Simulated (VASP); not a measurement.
BaAs2Rh2, 5 atoms in the cell. The structure is tetragonal, space group I4/mmm (No. 139). The conventional cell has a = 4.061 Å, b = 4.061 Å, c = 13.060 Å, α = 90.00°, β = 90.00°, γ = 90.00°. Around Ba (site symmetry 4/mmm) lie 8 As at 3.44 Å and 8 Rh at 3.85 Å. Rh (site symmetry -4m2) is surrounded by 4 As at 2.45 Å. As (site symmetry 4mm) is surrounded by 4 Rh at 2.45 Å. The cell is a database's computed one.

```yaml
Program: VASP 6.6.1
Task: relaxation of cell and atoms
Functional: r2SCAN
Potentials_or_basis: VASP PAW PBE potentials, release 64 (Ba_sv, Rh_pv, As)
Cutoff: 600 eV
k_mesh: 7 × 7 × 7
Occupations: methfessel-paxton, width 0.1 eV
Spin: no spin polarisation
Further_INCAR_settings: ALGO = Normal; EDIFF = 1e-06; IBRION = 2; EDIFFG = -0.01; NSW = 40; ISIF = 3
```

Potentials or basis: VASP PAW PBE potentials, release 64 (Ba_sv, Rh_pv, As).

The run is started by

```sh
$ cat potpaw_PBE.64/Ba_sv/POTCAR potpaw_PBE.64/Rh_pv/POTCAR potpaw_PBE.64/As/POTCAR > POTCAR
$ mpirun -np 1 vasp_std > vasp.out
```

Hardware: 1 thread of Intel(R) Xeon(R) 6975P-C (Granite Rapids), on a shared host.

Problem. How long does it take, and how much memory?

Solution. Wall time 38 min on 1 thread of Intel(R) Xeon(R) 6975P-C (Granite Rapids), on a shared host, peak memory 0.69 GiB. Counts: scf iterations 38, k points 40, ion steps 4.
